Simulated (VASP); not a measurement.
# LaS (Fm-3m) in VASP: notebook

The runs below take LaS through single point, with PBEsol.

Everything below comes from runs of VASP 6.6.1. Logs are shortened: lines on timing, memory, paths and dates and some standing lists are left out, and cuts for length are marked.

### Step 1. The cell of the first run

Symmetry: Fm-3m, No. 225, cubic system. The conventional cell has a = 5.807 Å, b = 5.807 Å, c = 5.807 Å, α = 90.00°, β = 90.00°, γ = 90.00°. La (site symmetry m-3m) has 6 S at 2.90 Å within 3.8 Å. S (site symmetry m-3m) has 6 La at 2.90 Å within 3.8 Å.

### Step 2. Single point, PBEsol

INCAR

```
SYSTEM = LaS
ALGO = Normal ; EDIFF = 1E-6
ENCUT = 500 ; GGA = PS
GGA_COMPAT = .False. ; ISIF = 2
ISMEAR = 0 ; LASPH = .True.
LCHARG = .False. ; LMAXMIX = 6
LREAL = .False. ; LWAVE = .False.
NBANDS = 16 ; NELM = 200
PREC = Accurate ; SIGMA = 0.1
```

KPOINTS

```
k-points
0
Gamma
  14 14 14
  0 0 0
```

POSCAR

```
LaS
1.0
    0.0000000000      2.9035358754      2.9035358754
    2.9035358754      0.0000000000      2.9035358754
    2.9035358754      2.9035358754      0.0000000000
La S
1 1
Direct
    0.0000000000      0.0000000000      0.0000000000
    0.5000000000      0.5000000000      0.5000000000
```

Potentials or basis: VASP PAW PBE potentials, release 64 (La, S).

On the command line:

```console
$ cat potpaw_PBE.64/La/POTCAR potpaw_PBE.64/S/POTCAR > POTCAR
$ mpirun -np 1 vasp_std > vasp.out
```

OUTCAR:

```text
SYSTEM = LaS
   EDIFF = 1E-6
   ENCUT = 500
   GGA = PS
   ISIF = 2
   ISMEAR = 0
   LASPH = .True.
   LREAL = .False.
   NELM = 200
   PREC = Accurate

 ion  position               nearest neighbor table
   1  0.000  0.000  0.000-   2 2.90   2 2.90   2 2.90   2 2.90   2 2.90   2 2.90
   2  0.500  0.500  0.500-   1 2.90   1 2.90   1 2.90   1 2.90   1 2.90   1 2.90

  LATTYP: Found a face centered cubic cell.
 ALAT       =     5.8070717508

  Lattice vectors:

 A1 = (   0.0000000000,   2.9035358754,   2.9035358754)
 A2 = (   2.9035358754,   0.0000000000,   2.9035358754)
 A3 = (   2.9035358754,   2.9035358754,   0.0000000000)

Analysis of symmetry for initial positions (statically):
=====================================================================
 Subroutine PRICEL returns:
 Original cell was already a primitive cell.

 Routine SETGRP: Setting up the symmetry group for a
 face centered cubic supercell.

 Subroutine GETGRP returns: Found 48 space group operations
 (whereof 48 operations were pure point group operations)
 out of a pool of 48 trial point group operations.

The static configuration has the point symmetry O_h .

Analysis of symmetry for dynamics (positions and initial velocities):
=====================================================================
 Subroutine PRICEL returns:
 Original cell was already a primitive cell.

 Routine SETGRP: Setting up the symmetry group for a
 face centered cubic supercell.

 Subroutine GETGRP returns: Found 48 space group operations
 (whereof 48 operations were pure point group operations)
 out of a pool of 48 trial point group operations.

The dynamic configuration has the point symmetry O_h .

 Subroutine INISYM returns: Found 48 space group operations
 (whereof 48 operations are pure point group operations),
 and found     1 'primitive' translations

----------------------------------------------------------------------------------------

                                     Primitive cell

  volume of cell :      48.9566

  direct lattice vectors                    reciprocal lattice vectors
     0.000000000  2.903535875  2.903535875    -0.172203831  0.172203831  0.172203831
     2.903535875  0.000000000  2.903535875     0.172203831 -0.172203831  0.172203831
     2.903535875  2.903535875  0.000000000     0.172203831  0.172203831 -0.172203831

  length of vectors
     4.106219814  4.106219814  4.106219814     0.298265784  0.298265784  0.298265784

  position of ions in fractional coordinates (direct lattice)
     0.000000000  0.000000000  0.000000000
     0.500000000  0.500000000  0.500000000

  ion indices of the primitive-cell ions
   primitive index   ion index
                 1           1
                 2           2

----------------------------------------------------------------------------------------

 KPOINTS: k-points

Automatic generation of k-mesh.
 Grid dimensions read from file:
 generate k-points for:   14   14   14

 Generating k-lattice:

  Cartesian coordinates                     Fractional coordinates (reciprocal lattice)
    -0.012300274  0.012300274  0.012300274     0.071428571  0.000000000  0.000000000
     0.012300274 -0.012300274  0.012300274     0.000000000  0.071428571  0.000000000
     0.012300274  0.012300274 -0.012300274     0.000000000  0.000000000  0.071428571

  Length of vectors
     0.021304699  0.021304699  0.021304699

  Shift w.r.t. Gamma in fractional coordinates (k-lattice)
     0.000000000  0.000000000  0.000000000

 Subroutine IBZKPT returns following result:
 ===========================================

 Found    104 irreducible k-points:

 Following reciprocal coordinates:
            Coordinates               Weight
  0.000000  0.000000  0.000000      1.000000
  0.071429  0.000000  0.000000      8.000000
  0.142857  0.000000  0.000000      8.000000
  0.214286  0.000000  0.000000      8.000000
  0.285714  0.000000  0.000000      8.000000
  0.357143  0.000000  0.000000      8.000000
[... 16 lines left out ...]
  0.214286  0.142857  0.000000     24.000000
  0.285714  0.142857  0.000000     24.000000
 [... further k-points ...]
   k-points           NKPTS =    104   k-points in BZ     NKDIM =    104   number of bands    NBANDS=     16
   number of dos      NEDOS =    301   number of ions     NIONS =      2
   total plane-waves  NPLWV =  27000
   dimension x,y,z NGX =    30 NGY =   30 NGZ =   30
   dimension x,y,z NGXF=    60 NGYF=   60 NGZF=   60
   ions per type =               1   1
   NGX,Y,Z   is equivalent  to a cutoff of  12.15, 12.15, 12.15 a.u.
   NGXF,Y,Z  is equivalent  to a cutoff of  24.29, 24.29, 24.29 a.u.
 SYSTEM =  LaS
   PREC   = accura    normal or accurate (medium, high low for compatibility)
   ISTART =      0    job   : 0-new  1-cont  2-samecut
   ICHARG =      2    charge: 1-file 2-atom 10-const
   ISPIN  =      1    spin polarized calculation?
   LNONCOLLINEAR =      F non collinear calculations
   LSORBIT =      F    spin-orbit coupling
   LASPH  =      T    aspherical Exc in radial PAW
   ENCUT  =  500.0 eV  36.75 Ry    6.06 a.u.   7.49  7.49  7.49*2*pi/ulx,y,z
   NELM   =    200;   NELMIN=  2; NELMDL= -5     # of ELM steps
   EDIFF  = 0.1E-05   stopping-criterion for ELM
   LREAL  =      F    real-space projection
   EDIFFG = 0.1E-04   stopping-criterion for IOM
   NSW    =      0    number of steps for IOM
   IBRION =     -1    ionic relax: 0-MD 1-quasi-New 2-CG
   NFREE  =      0    steps in history (QN), initial steepest desc. (CG)
   ISIF   =      2    stress and relaxation
   ISYM   =      2    0-nonsym 1-usesym 2-fastsym
   POTIM  = 0.5000    time-step for ionic-motion
   TEBEG  =    0.0;   TEEND  =   0.0 temperature during run
   PSTRESS=    0.0 pullay stress
   NELECT =      17.0000    total number of electrons
   NUPDOWN=      -1.0000    fix difference up-down
   EMIN   =  10.00;   EMAX   =-10.00  energy-range for DOS
   EFERMI =   0.00;   METHOD = LEGACY
   ISMEAR =     0;   SIGMA  =   0.10  broadening in eV -4-tet -1-fermi 0-gaus
   EFERMI_NEDOS =   21; number of points for ismear=-14 and -15
   IALGO  =     38    algorithm
   IMIX   =      4    mixing-type and parameters
     AMIX     =   0.40;   BMIX     =  1.00
     AMIX_MAG =   1.60;   BMIX_MAG =  1.00
  volume/ion in A,a.u.               =      24.48       165.19
  Fermi-wavevector in a.u.,A,eV,Ry     =   1.150678  2.174467 18.014939  1.324061
  Thomas-Fermi vector in A             =   2.287341
   LORBIT       =      0    0 simple, 1 ext, 2 COOP (PROOUT), +10 PAW based schemes
   GGA     = PS    functional components
   LHFCALC =     F    Hartree Fock is set to
   AEXX    =    0.0000 exact exchange contribution
   IVDW    =     0    specifies the selected vdW correction
   LEPSILON=     F    determine dielectric tensor
   LRPA    =     F    only Hartree local field effects (RPA)
 non-spin polarized calculation
 Gauss-broadening in eV      SIGMA  =   0.10
  energy-cutoff  :      500.00
  volume of cell :       48.96
 maximum number of plane-waves:      1267
 NGX is ok and might be reduce to    30
   NGX = 15   NGY = 15   NGZ = 15

 number of electron      16.9999999 magnetization

 Free energy of the ion-electron system (eV)
  ---------------------------------------------------
  ext. energy  EPLUGINS =         0.00000000
  ---------------------------------------------------
  free energy    TOTEN  =       -14.20102894 eV

  energy without entropy =      -14.19520656  energy(sigma->0) =      -14.19811775

 E-fermi :   9.0057     XC(G=0): -10.3490

 val. band max:        9.0012757056   @ k =  -0.4286   0.2857   0.0714
 cond. band min:       9.0246956737   @ k =  -0.2857   0.5000   0.2143
 fundamental gap:      0.0234199681
 Fermi energy:         9.0056985475

 k-point     1 :       0.0000    0.0000    0.0000
  band No.  band energies     occupation
      1     -23.9246      2.00000
      2      -7.4293      2.00000
      3      -7.4293      2.00000
      4      -7.4293      2.00000
      5      -4.8853      2.00000
      6       5.7837      2.00000
[... 8 lines left out ...]
     15      10.6432      0.00000
     16      11.2784      0.00000

 k-point     2 :       0.0714    0.0000    0.0000
  band No.  band energies     occupation
      1     -23.9203      2.00000
      2      -7.5316      2.00000
      3      -7.4324      2.00000
      4      -7.4324      2.00000
      5      -4.7705      2.00000
      6       5.5926      2.00000
[... 8 lines left out ...]
     15      10.8624      0.00000
     16      11.2818      0.00000

 k-point     3 :       0.1429    0.0000    0.0000
  band No.  band energies     occupation
      1     -23.9083      2.00000
      2      -7.7821      2.00000
      3      -7.4413      2.00000
      4      -7.4413      2.00000
      5      -4.4838      2.00000
      6       5.1246      2.00000
[... 8 lines left out ...]
     15      11.2816      0.00000
     16      11.3397      0.00000

 k-point     4 :       0.2143    0.0000    0.0000
  band No.  band energies     occupation
      1     -23.8907      2.00000
      2      -8.0839      2.00000
      3      -7.4539      2.00000
      4      -7.4539      2.00000
      5      -4.1268      2.00000
      6       4.5578      2.00000
[... 8 lines left out ...]
     15      11.2851      0.00000
     16      11.4273      0.00000

 k-point     5 :       0.2857    0.0000    0.0000
  band No.  band energies     occupation
      1     -23.8711      2.00000
      2      -8.3683      2.00000
      3      -7.4678      2.00000
      4      -7.4678      2.00000
      5      -3.7762      2.00000
      6       4.0166      2.00000
[... 8 lines left out ...]
     15      11.2889      0.00000
     16      11.5828      0.00000

 k-point     6 :       0.3571    0.0000    0.0000
  band No.  band energies     occupation
      1     -23.8533      2.00000
      2      -8.5946      2.00000
      3      -7.4802      2.00000
      4      -7.4802      2.00000
      5      -3.4846      2.00000
      6       3.5773      2.00000
[... 8 lines left out ...]
     15      11.2923      0.00000
     16      11.8482      0.00000

 k-point     7 :       0.4286    0.0000    0.0000
  band No.  band energies     occupation
      1     -23.8410      2.00000
      2      -8.7389      2.00000
      3      -7.4888      2.00000
      4      -7.4888      2.00000
      5      -3.2912      2.00000
      6       3.2912      2.00000
[... 8 lines left out ...]
     15      11.2947      0.00000
     16      11.9069      0.00000

 k-point     8 :       0.5000    0.0000    0.0000
  band No.  band energies     occupation
      1     -23.8365      2.00000
      2      -8.7884      2.00000
      3      -7.4918      2.00000
      4      -7.4918      2.00000
      5      -3.2233      2.00000
      6       3.1917      2.00000
[... 8 lines left out ...]
     15      11.2956      0.00000
     16      11.9077      0.00000

 k-point     9 :       0.0714    0.0714    0.0000
  band No.  band energies     occupation
      1     -23.9189      2.00000
      2      -7.5396      2.00000
      3      -7.4448      2.00000
      4      -7.4448      2.00000
      5      -4.7387      2.00000
      6       5.3520      2.00000
[... 8 lines left out ...]
     15      10.9929      0.00000
     16      11.2917      0.00000
[... 172 lines left out ...]
 k-point    19 :      -0.2143    0.0714    0.0000
  band No.  band energies     occupation
      1     -23.8814      2.00000
      2      -8.1891      2.00000
      3      -7.5114      2.00000
      4      -7.4411      2.00000
      5      -3.9862      2.00000
      6       4.2544      2.00000
[... 8 lines left out ...]
     15      11.2778      0.00000
     16      11.4539      0.00000

 k-point    20 :      -0.1429    0.0714    0.0000
  band No.  band energies     occupation
      1     -23.8996      2.00000
      2      -7.9112      2.00000
      3      -7.4890      2.00000
      4      -7.4304      2.00000
      5      -4.3157      2.00000
      6       4.7526      2.00000
[... 8 lines left out ...]
     15      11.2792      0.00000
     16      11.3638      0.00000

 k-point    21 :      -0.0714    0.0714    0.0000
  band No.  band energies     occupation
      1     -23.9134      2.00000
      2      -7.6656      2.00000
      3      -7.4608      2.00000
      4      -7.4273      2.00000
      5      -4.6059      2.00000
      6       5.2408      2.00000
[... 8 lines left out ...]
     15      11.1946      0.00000
     16      11.2805      0.00000

 k-point    22 :       0.1429    0.1429    0.0000
  band No.  band energies     occupation
      1     -23.9029      2.00000
      2      -7.7763      2.00000
      3      -7.4880      2.00000
      4      -7.4880      2.00000
      5      -4.4346      2.00000
      6       4.5949      2.00000
[... 8 lines left out ...]
     15      11.3055      0.00000
     16      11.3490      0.00000

 k-point    23 :       0.2143    0.1429    0.0000
  band No.  band energies     occupation
      1     -23.8899      2.00000
      2      -7.9546      2.00000
      3      -7.5146      2.00000
      4      -7.5037      2.00000
      5      -4.2468      2.00000
      6       4.2793      2.00000
[... 8 lines left out ...]
     15      11.3007      0.00000
     16      11.3940      0.00000

 k-point    24 :       0.2857    0.1429    0.0000
  band No.  band energies     occupation
      1     -23.8729      2.00000
      2      -8.1818      2.00000
      3      -7.5362      2.00000
      4      -7.5168      2.00000
      5      -4.0206      2.00000
      6       4.0332      2.00000
[... 8 lines left out ...]
     15      11.2850      0.00000
     16      11.4552      0.00000

 [... further k-points ...]

------------------------ aborting loop because EDIFF is reached ----------------------------------------

  FORCE on cell =-STRESS in cart. coord.  units (eV):
  Direction    XX          YY          ZZ          XY          YZ          ZX
  --------------------------------------------------------------------------------------
  -------------------------------------------------------------------------------------
  Total       -0.0525517     -0.0525517     -0.0525517      0.0000000      0.0000000      0.0000000
  in kB       -1.7198319     -1.7198319     -1.7198319      0.0000000      0.0000000      0.0000000
  external PRESSURE =      -1.7198319 kB  Pullay stress =       0.0000000 kB

 VOLUME and BASIS-vectors are now :
 -----------------------------------------------------------------------------
  energy-cutoff  :      500.00
  volume of cell :       48.96
      direct lattice vectors                 reciprocal lattice vectors
     0.000000000  2.903535875  2.903535875    -0.172203831  0.172203831  0.172203831
     2.903535875  0.000000000  2.903535875     0.172203831 -0.172203831  0.172203831
     2.903535875  2.903535875  0.000000000     0.172203831  0.172203831 -0.172203831

 POSITION                                       TOTAL-FORCE (eV/Angst)
 -----------------------------------------------------------------------------------
      0.00000      0.00000      0.00000         0.000000      0.000000     -0.000000
      2.90354      2.90354      2.90354         0.000000      0.000000      0.000000
 -----------------------------------------------------------------------------------
    total drift:                               -0.000000      0.000000      0.000000

  FREE ENERGIE OF THE ION-ELECTRON SYSTEM (eV)
  ---------------------------------------------------
  free  energy   TOTEN  =       -14.2010289353 eV

  energy  without entropy=      -14.1952065647  energy(sigma->0) =      -14.19811775
```

Run time: 3 min. Hardware: 1 thread of Intel Xeon (Emerald Rapids), shared host; peak memory 0.24 GiB.

What came out:

```yaml
Free_energy: -14.2010 eV
Pressure: -0.2 GPa
Band_gap_on_the_k_mesh: zero (an odd number of electrons rules out a gap without spin polarisation)
```

Caveat: the PAW data sets were made with another functional, which shifts forces and pressure a little; spin-orbit coupling is left out, which moves the levels of the heavy elements; an odd number of electrons without spin polarisation forces a metal; a magnetic or distorted state may lie lower.

(Part 1 of 2 ends here.)

The gap in the log of VASP goes by the Fermi energy; the results here count the filled bands.